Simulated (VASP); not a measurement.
# LaNi2As2: structure and properties in VASP, part 7 of 15

Aim: relax LaNi2As2 with PBEsol + U, compute its properties on that cell and hold them against experiment. The start is a computed cell from the Materials Project.

VASP 6.6.1, plane waves and PAW; the level of theory is named at each step.

Still holding for the runs below: This run allows spin, but its moments start at zero, where symmetry between the spins tends to hold them, which is where the search above led. Its electron count is odd, so without a moment it is a metal by construction. A U on the itinerant d states of such a compound is hard to justify; it moves the bands at the Fermi level.

So far. Step 7 (The orders side by side): All patterns lost their moments. Runs that ended non-magnetic differ by up to 0.5 meV an atom among themselves, which can come from the unlike meshes of the cells or from a run that isn't fully settled. The session goes on with moments started at or near zero. Step 8 (Full relaxation (PBEsol + U)): It ends with a largest force of 0.007 eV/Å and a pressure of -0.01 GPa.

### Step 9. Second relaxation

Level of this step: PBEsol, DFT+U (Ni d 4 eV), zero-moment start; plane waves and PAW (La, Ni, As) (VASP).

The basis stayed that of the start cell while the cell moved. A rerun from the cell reached resets it; the error of the finite cutoff stays.

The input, INCAR:

```
SYSTEM = LaNi2As2
PREC = Accurate
ENCUT = 400
EDIFF = 1E-06
NELM = 150
ISMEAR = 1
SIGMA = 0.2
LREAL = .FALSE.
ALGO = Normal
GGA = PS
NBANDS = 29
ISPIN = 2
MAGMOM = 0 -0 -0 0 0
LDAU = .TRUE.
LDAUTYPE = 2
LDAUL = -1 2 -1
LDAUU = 0 4 0
LDAUJ = 0 0 0
LDAUPRINT = 1
LASPH = .TRUE.
LMAXMIX = 6
AMIX = 0.2
BMIX = 1E-04
AMIX_MAG = 0.8
BMIX_MAG = 1E-04
LORBIT = 11
LWAVE = .FALSE.
LCHARG = .FALSE.
KPAR = 8
IBRION = 2
NSW = 60
ISIF = 3
EDIFFG = -0.01
```

The input, POSCAR:

```
LaNi2As2
1.0
   -2.0425096218      2.0425096218      4.8915894437
    2.0425096218     -2.0425096218      4.8915894437
    2.0425096218      2.0425096218     -4.8915894437
La Ni As
1 2 2
Direct
    0.0000000000      0.0000000000      0.0000000000
    0.2500000000      0.7500000000      0.5000000000
    0.7500000000      0.2500000000      0.5000000000
    0.6363968047      0.6363968047      0.0000000000
    0.3636031953      0.3636031953      0.0000000000
```

The input, KPOINTS:

```
Automatic mesh
0
Gamma
8 8 8
0 0 0
```

The projector-augmented-wave data sets are La, Ni and As (PBE family, release 64).

Started as:

```bash
$ mpirun -np 8 vasp_std
```

The log of the run:

```text
[... set-up lines as in an earlier step ...]
 entering main loop
       N       E                     dE             d eps       ncg     rms          rms(c)
DAV:   1     0.286405074118E+03    0.28641E+03   -0.13587E+04  7124   0.161E+03
DAV:   2     0.135527774884E+02   -0.27285E+03   -0.25417E+03  7361   0.297E+02
DAV:   3    -0.258412252894E+02   -0.39394E+02   -0.37008E+02  8571   0.133E+02
DAV:   4    -0.287918981371E+02   -0.29507E+01   -0.29086E+01 12106   0.367E+01
DAV:   5    -0.289018439482E+02   -0.10995E+00   -0.10975E+00 10630   0.641E+00    0.145E+01
DAV:   6    -0.283099666714E+02    0.59188E+00   -0.18894E+01 11466   0.504E+01    0.919E+00
DAV:   7    -0.276269798307E+02    0.68299E+00   -0.35795E+00 10002   0.260E+01    0.619E+00
DAV:   8    -0.277838320985E+02   -0.15685E+00   -0.27834E+00 12110   0.126E+01    0.418E+00
DAV:   9    -0.275914598186E+02    0.19237E+00   -0.82733E-01 11417   0.112E+01    0.118E+00
DAV:  10    -0.275733952638E+02    0.18065E-01   -0.11870E-01 11505   0.217E+00    0.655E-01
DAV:  11    -0.275743354268E+02   -0.94016E-03   -0.19548E-02 10464   0.887E-01    0.266E-01
DAV:  12    -0.275744241743E+02   -0.88748E-04   -0.29771E-03 13465   0.435E-01    0.170E-01
DAV:  13    -0.275748908749E+02   -0.46670E-03   -0.13478E-03 11699   0.245E-01    0.894E-02
DAV:  14    -0.275748769274E+02    0.13948E-04   -0.49821E-04 13072   0.208E-01    0.394E-02
DAV:  15    -0.275749345921E+02   -0.57665E-04   -0.32407E-04 10830   0.103E-01    0.267E-02
DAV:  16    -0.275749438870E+02   -0.92949E-05   -0.60483E-05 13494   0.589E-02    0.211E-02
DAV:  17    -0.275749473092E+02   -0.34222E-05   -0.19621E-05 10489   0.236E-02    0.222E-02
DAV:  18    -0.275749393446E+02    0.79645E-05   -0.33373E-05 12613   0.622E-02    0.559E-03
DAV:  19    -0.275749400197E+02   -0.67501E-06   -0.34278E-06  9366   0.107E-02
   1 F= -.27574940E+02 E0= -.27575956E+02  d E =-.275749E+02  mag=    -0.0000
 curvature:   0.00 expect dE= 0.000E+00 dE for cont linesearch  0.000E+00
 trial: gam= 0.00000 g(F)=  0.413E-05 g(S)=  0.102E-03 ort = 0.000E+00 (trialstep = 0.100E+01)
 search vector abs. value=  0.106E-03
 bond charge predicted
       N       E                     dE             d eps       ncg     rms          rms(c)
DAV:   1    -0.275762860865E+02   -0.13467E-02   -0.21685E-02  9917   0.179E+00    0.322E-01
DAV:   2    -0.275754303448E+02    0.85574E-03   -0.10785E-02 10328   0.149E+00    0.128E-01
DAV:   3    -0.275750812699E+02    0.34907E-03   -0.15995E-03 10893   0.573E-01    0.784E-02
DAV:   4    -0.275749646206E+02    0.11665E-03   -0.75189E-04 11631   0.217E-01    0.336E-02
DAV:   5    -0.275749450287E+02    0.19592E-04   -0.17875E-04 12078   0.158E-01    0.179E-02
DAV:   6    -0.275749392335E+02    0.57952E-05   -0.33775E-05 10838   0.722E-02    0.117E-02
DAV:   7    -0.275749391367E+02    0.96833E-07   -0.58191E-06 10730   0.283E-02
   2 F= -.27574939E+02 E0= -.27575982E+02  d E =0.882971E-06  mag=     0.0000
 trial-energy change:    0.000001  1 .order    0.000008   -0.000106    0.000122
 step:   0.5117(harm=  0.4650)  dis= 0.00016  next Energy=   -27.574968 (dE=-0.282E-04)
 bond charge predicted
       N       E                     dE             d eps       ncg     rms          rms(c)
DAV:   1    -0.275752796913E+02   -0.34046E-03   -0.50290E-03  9597   0.866E-01    0.156E-01
DAV:   2    -0.275750745123E+02    0.20518E-03   -0.24953E-03 10240   0.725E-01    0.609E-02
DAV:   3    -0.275749958778E+02    0.78635E-04   -0.36281E-04 11031   0.273E-01    0.378E-02
DAV:   4    -0.275749677553E+02    0.28122E-04   -0.16267E-04 11647   0.101E-01    0.152E-02
DAV:   5    -0.275749636600E+02    0.40953E-05   -0.37693E-05 12099   0.706E-02    0.888E-03
DAV:   6    -0.275749615458E+02    0.21142E-05   -0.76944E-06 10050   0.353E-02    0.540E-03
DAV:   7    -0.275749612787E+02    0.26715E-06   -0.10461E-06  5845   0.138E-02
   3 F= -.27574961E+02 E0= -.27575991E+02  d E =-.212590E-04  mag=     0.0000
 curvature:  -0.23 expect dE=-0.476E-05 dE for cont linesearch -0.509E-07
 trial: gam= 0.14855 g(F)=  0.219E-06 g(S)=  0.204E-04 ort = 0.484E-05 (trialstep = 0.902E+00)
 search vector abs. value=  0.244E-04
 reached required accuracy - stopping structural energy minimisation
```

Elapsed: 2.9 min, on 8 MPI ranks of Intel Xeon Platinum 8259CL at 2.50GHz (Skylake/Cascade Lake), shared host; peak memory 3.4 GiB; 21 min of CPU time.

Parts of OUTCAR (step 9):

```text
   ENCUT  =  400.0 eV  29.40 Ry    5.42 a.u.   9.26  9.26  9.26*2*pi/ulx,y,z

   NELECT =      41.0000    total number of electrons

atom =   2  type =  2  l = 2

 onsite density matrix

spin component  1

  0.9232  0.0000  0.0000 -0.0000 -0.0000
  0.0000  0.8639 -0.0000 -0.0000 -0.0000
  0.0000 -0.0000  0.8785  0.0000  0.0000
 -0.0000 -0.0000  0.0000  0.8639 -0.0000
 -0.0000 -0.0000  0.0000 -0.0000  0.8480

spin component  2

 occupancies and eigenvectors

  o =  0.8480  v =  0.0000  0.0000 -0.0000 -0.0000 -1.0000  0.0000  0.0000  0.0000  0.0000  0.0000      0.0000  0.0000  0.0000  0.0000  0.0000  0.0000  0.0000  0.0000  0.0000  0.0000
  o =  0.8480  v =  0.0000  0.0000  0.0000  0.0000  0.0000  0.0000  0.0000 -0.0000 -0.0000  1.0000      0.0000  0.0000  0.0000  0.0000  0.0000  0.0000  0.0000  0.0000  0.0000  0.0000
  o =  0.8639  v =  0.0000  0.0000  0.0000  0.0000  0.0000  0.0000 -0.9999 -0.0000  0.0109  0.0000      0.0000  0.0000  0.0000  0.0000  0.0000  0.0000  0.0000  0.0000  0.0000  0.0000
  o =  0.8639  v =  0.0000  0.0000  0.0000  0.0000  0.0000  0.0000  0.0109  0.0000  0.9999  0.0000      0.0000  0.0000  0.0000  0.0000  0.0000  0.0000  0.0000  0.0000  0.0000  0.0000
  o =  0.8639  v =  0.0000 -0.9935  0.0000 -0.1138 -0.0000  0.0000  0.0000  0.0000  0.0000  0.0000      0.0000  0.0000  0.0000  0.0000  0.0000  0.0000  0.0000  0.0000  0.0000  0.0000
  o =  0.8639  v =  0.0000 -0.1138 -0.0000  0.9935 -0.0000  0.0000  0.0000  0.0000  0.0000  0.0000      0.0000  0.0000  0.0000  0.0000  0.0000  0.0000  0.0000  0.0000  0.0000  0.0000
  o =  0.8785  v =  0.0000  0.0000  0.0000  0.0000  0.0000  0.0000 -0.0000  1.0000 -0.0000  0.0000      0.0000  0.0000  0.0000  0.0000  0.0000  0.0000  0.0000  0.0000  0.0000  0.0000
  o =  0.8785  v =  0.0000 -0.0000  1.0000  0.0000 -0.0000  0.0000  0.0000  0.0000  0.0000  0.0000      0.0000  0.0000  0.0000  0.0000  0.0000  0.0000  0.0000  0.0000  0.0000  0.0000
  o =  0.9232  v =  0.0000  0.0000  0.0000  0.0000  0.0000  1.0000  0.0000  0.0000  0.0000  0.0000      0.0000  0.0000  0.0000  0.0000  0.0000  0.0000  0.0000  0.0000  0.0000  0.0000
  o =  0.9232  v =  1.0000  0.0000  0.0000  0.0000  0.0000  0.0000  0.0000  0.0000  0.0000  0.0000      0.0000  0.0000  0.0000  0.0000  0.0000  0.0000  0.0000  0.0000  0.0000  0.0000

atom =   3  type =  2  l = 2

 onsite density matrix

spin component  1

  0.9232  0.0000  0.0000 -0.0000  0.0000
  0.0000  0.8639  0.0000 -0.0000 -0.0000
  0.0000  0.0000  0.8785  0.0000  0.0000
 -0.0000 -0.0000  0.0000  0.8639 -0.0000
  0.0000 -0.0000  0.0000 -0.0000  0.8480

spin component  2

 occupancies and eigenvectors

  o =  0.8480  v =  0.0000 -0.0000  0.0000  0.0000 -1.0000  0.0000  0.0000  0.0000  0.0000  0.0000      0.0000  0.0000  0.0000  0.0000  0.0000  0.0000  0.0000  0.0000  0.0000  0.0000
  o =  0.8480  v =  0.0000  0.0000  0.0000  0.0000  0.0000  0.0000  0.0000 -0.0000  0.0000  1.0000      0.0000  0.0000  0.0000  0.0000  0.0000  0.0000  0.0000  0.0000  0.0000  0.0000
  o =  0.8639  v =  0.0000  0.0000  0.0000  0.0000  0.0000  0.0000 -0.5572  0.0000  0.8304 -0.0000      0.0000  0.0000  0.0000  0.0000  0.0000  0.0000  0.0000  0.0000  0.0000  0.0000
  o =  0.8639  v =  0.0000  0.0000  0.0000  0.0000  0.0000  0.0000 -0.8304 -0.0000 -0.5572  0.0000      0.0000  0.0000  0.0000  0.0000  0.0000  0.0000  0.0000  0.0000  0.0000  0.0000
  o =  0.8639  v =  0.0000 -0.3406  0.0000 -0.9402 -0.0000  0.0000  0.0000  0.0000  0.0000  0.0000      0.0000  0.0000  0.0000  0.0000  0.0000  0.0000  0.0000  0.0000  0.0000  0.0000
  o =  0.8639  v =  0.0000 -0.9402  0.0000  0.3406  0.0000  0.0000  0.0000  0.0000  0.0000  0.0000      0.0000  0.0000  0.0000  0.0000  0.0000  0.0000  0.0000  0.0000  0.0000  0.0000
  o =  0.8785  v =  0.0000  0.0000  0.0000  0.0000  0.0000  0.0000 -0.0000  1.0000 -0.0000  0.0000      0.0000  0.0000  0.0000  0.0000  0.0000  0.0000  0.0000  0.0000  0.0000  0.0000
  o =  0.8785  v =  0.0000  0.0000  1.0000  0.0000  0.0000  0.0000  0.0000  0.0000  0.0000  0.0000      0.0000  0.0000  0.0000  0.0000  0.0000  0.0000  0.0000  0.0000  0.0000  0.0000
  o =  0.9232  v =  0.0000  0.0000  0.0000  0.0000  0.0000  1.0000  0.0000  0.0000  0.0000  0.0000      0.0000  0.0000  0.0000  0.0000  0.0000  0.0000  0.0000  0.0000  0.0000  0.0000
  o =  0.9232  v =  1.0000  0.0000  0.0000  0.0000  0.0000  0.0000  0.0000  0.0000  0.0000  0.0000      0.0000  0.0000  0.0000  0.0000  0.0000  0.0000  0.0000  0.0000  0.0000  0.0000

 E-fermi :   9.2308

 spin component 1
 k-point     1 :       0.0000    0.0000    0.0000
  band No.  band energies     occupation
    ...
     16       7.3577      1.00000
     17       7.3577      1.00000
     18       7.4233      1.00000
     19       7.7740      1.00000
     20       8.3576      1.00000
     21       9.7329     -0.00111
     22       9.7329     -0.00111
     23      11.0312     -0.00000
     24      11.7870     -0.00000
     25      11.8969     -0.00000
    ...

 k-point     2 :       0.1250    0.0000   -0.0000
  band No.  band energies     occupation
    ...
     16       7.2555      1.00000
     17       7.3374      1.00000
     18       7.3454      1.00000
     19       7.9608      1.00000
     20       8.3285      1.00000
     21       9.4982     -0.03380
     22       9.8123     -0.00016
     23      11.2575     -0.00000
     24      11.7845     -0.00000
     25      11.8974     -0.00000
    ...

  Total        0.0275891      0.0275891     -0.0243864      0.0000000      0.0000000      0.0000000
  in kB        0.5419371      0.5419371     -0.4790264      0.0000000      0.0000000      0.0000000
  external PRESSURE =       0.2016159 kB  Pullay stress =       0.0000000 kB

 POSITION                                       TOTAL-FORCE (eV/Angst)
 -----------------------------------------------------------------------------------
      0.00000      0.00000      0.00000         0.000000      0.000000     -0.000000
      2.04217      0.00000      2.44469         0.000000      0.000000     -0.000000
      0.00000      2.04217      2.44469         0.000000      0.000000     -0.000000
      0.00000      0.00000      6.22333         0.000000      0.000000      0.001507
      0.00000      0.00000      3.55542        -0.000000     -0.000000     -0.001507
 -----------------------------------------------------------------------------------
    total drift:                               -0.000000     -0.000000     -0.000000

  FREE ENERGIE OF THE ION-ELECTRON SYSTEM (eV)
  ---------------------------------------------------
  free  energy   TOTEN  =       -27.5749612787 eV

  energy  without entropy=      -27.5780500682  energy(sigma->0) =      -27.57599088

 magnetization (x)
# of ion       s       p       d       f       tot
--------------------------------------------------
    1       -0.000   0.000   0.000   0.000   0.000
    2       -0.000  -0.000  -0.000   0.000  -0.000
    3       -0.000  -0.000  -0.000   0.000  -0.000
    4       -0.000   0.000  -0.000   0.000   0.000
    5       -0.000   0.000  -0.000   0.000   0.000
--------------------------------------------------
tot         -0.000   0.000   0.000   0.000   0.000

[... 4 parts as in an earlier step ...]

[... 13 further parts left out ...]
```

Little changed from the start: no atom moved by 0.005 Å and no cell edge by 0.1 %.

This step gave:

* free energy (TOTEN): -27.57 eV
* Fermi energy: 9.231 eV
* pressure: 0.02016 GPa
* SCF cycles over all ionic steps: 33

It ends with a largest force of 0.002 eV/Å and a pressure of 0.02 GPa. The volume moved by only 0.08 %, so the volume is settled.

(Part 7 of 15 ends here.)

[Lines on the potential files, build, host, timing and source positions are cut from VASP's logs without a mark.]

[Logs are printed without paths, hosts, clocks, repeated set-up lines and the standing remarks that a program may print on its own settings, such as how far it seeks lower states.]

[Hosts, paths, dates, database ids (printed as entryN), source tags and the programs' standing remarks are cut or masked in the printed files.]

[A measured line is paired with the nearest computed mode of its activity, which favours agreement.]

[In band tables of VASP the shares of atoms and orbitals are scaled to a sum of 1 inside the atoms' spheres.]
